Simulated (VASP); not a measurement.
## Iridium: pressure against volume scale, fitted and tested on a withheld row

System: Iridium, 1 Ir in the cell, space group Fm-3m. From the study “A VASP study of Iridium (PBEsol): structure first, properties next”.

Method: PBEsol; plane waves and PAW (Ir) (VASP 6.6.1). Settings shared by all rows: PAW datasets (Ir), PAW release PBE 64, 10×10×10 k-mesh, ENCUT 400 eV, ISMEAR 1, SIGMA 0.2 eV. The k-sampling is coarse for a metal, so the Fermi level, pressures and the shape of the cell carry errors. All values are for a static lattice at zero temperature.

Computed values, one withheld:

```tsv
volume scale	pressure (GPa)
0.94	28.25
0.96	?
0.98	8.30
1	0.00
1.02	-7.35
1.04	-13.85
1.06	-19.58
```

**Question.** What pressure should the row at volume scale = 0.96 hold? Fit a suitable law to the other rows.

**Law.** The bulk modulus is B = −dP/d ln V, and it changes with volume, so the pressure is fitted as a parabola in u = ln(V/1). In symbols, P = c0 + c1 u + c2 u², with pressure in GPa.

**Fit.** Least squares on 6 rows gives c0 = 0.0043835, c1 = -393.875 and c2 = 1005.36.

```tsv
volume scale	u	computed	fit	computed − fit
0.94	-0.061875	28.25	28.225	0.025
0.98	-0.020203	8.30	8.372	-0.072
1	0	0.00	0.004	-0.004
1.02	0.019803	-7.35	-7.401	0.051
1.04	0.039221	-13.85	-13.897	0.047
1.06	0.058269	-19.58	-19.533	-0.047
```

At V = 1, where u = 0, the slope gives B = −dP/d ln V = 394 GPa. The fit crosses zero pressure at u = 1.1e-5, V = 1.

**Prediction.** At volume scale = 0.96, u = -0.040822, so the law predicts 17.759 GPa. The computed value is 17.67 GPa, 0.089 below the prediction (0.5 % of it). The row lies between fitted rows, so this is an interpolation. The miss is 1.9 times the rms residual of the fit, 0.046.

What the underlying runs cost (VASP, SCF, PBEsol, Ir, 1 atom, k-mesh 10×10×10, cutoff 400 eV): 3 runs, 2 to 2.2 s each, on 2 MPI ranks of Intel Xeon 6975P-C (Granite Rapids), shared host.

[Lines on the potential files, build, host, timing and source positions are cut from VASP's logs without a mark.]

[Logs are printed without paths, hosts, clocks, repeated set-up lines and the standing remarks that a program may print on its own settings, such as how far it seeks lower states.]

[Hosts, paths, dates, database ids (printed as entryN), source tags and the programs' standing remarks are cut or masked in the printed files.]

[A measured line is paired with the nearest computed mode of its activity, which favours agreement.]

[In band tables of VASP the shares of atoms and orbitals are scaled to a sum of 1 inside the atoms' spheres.]
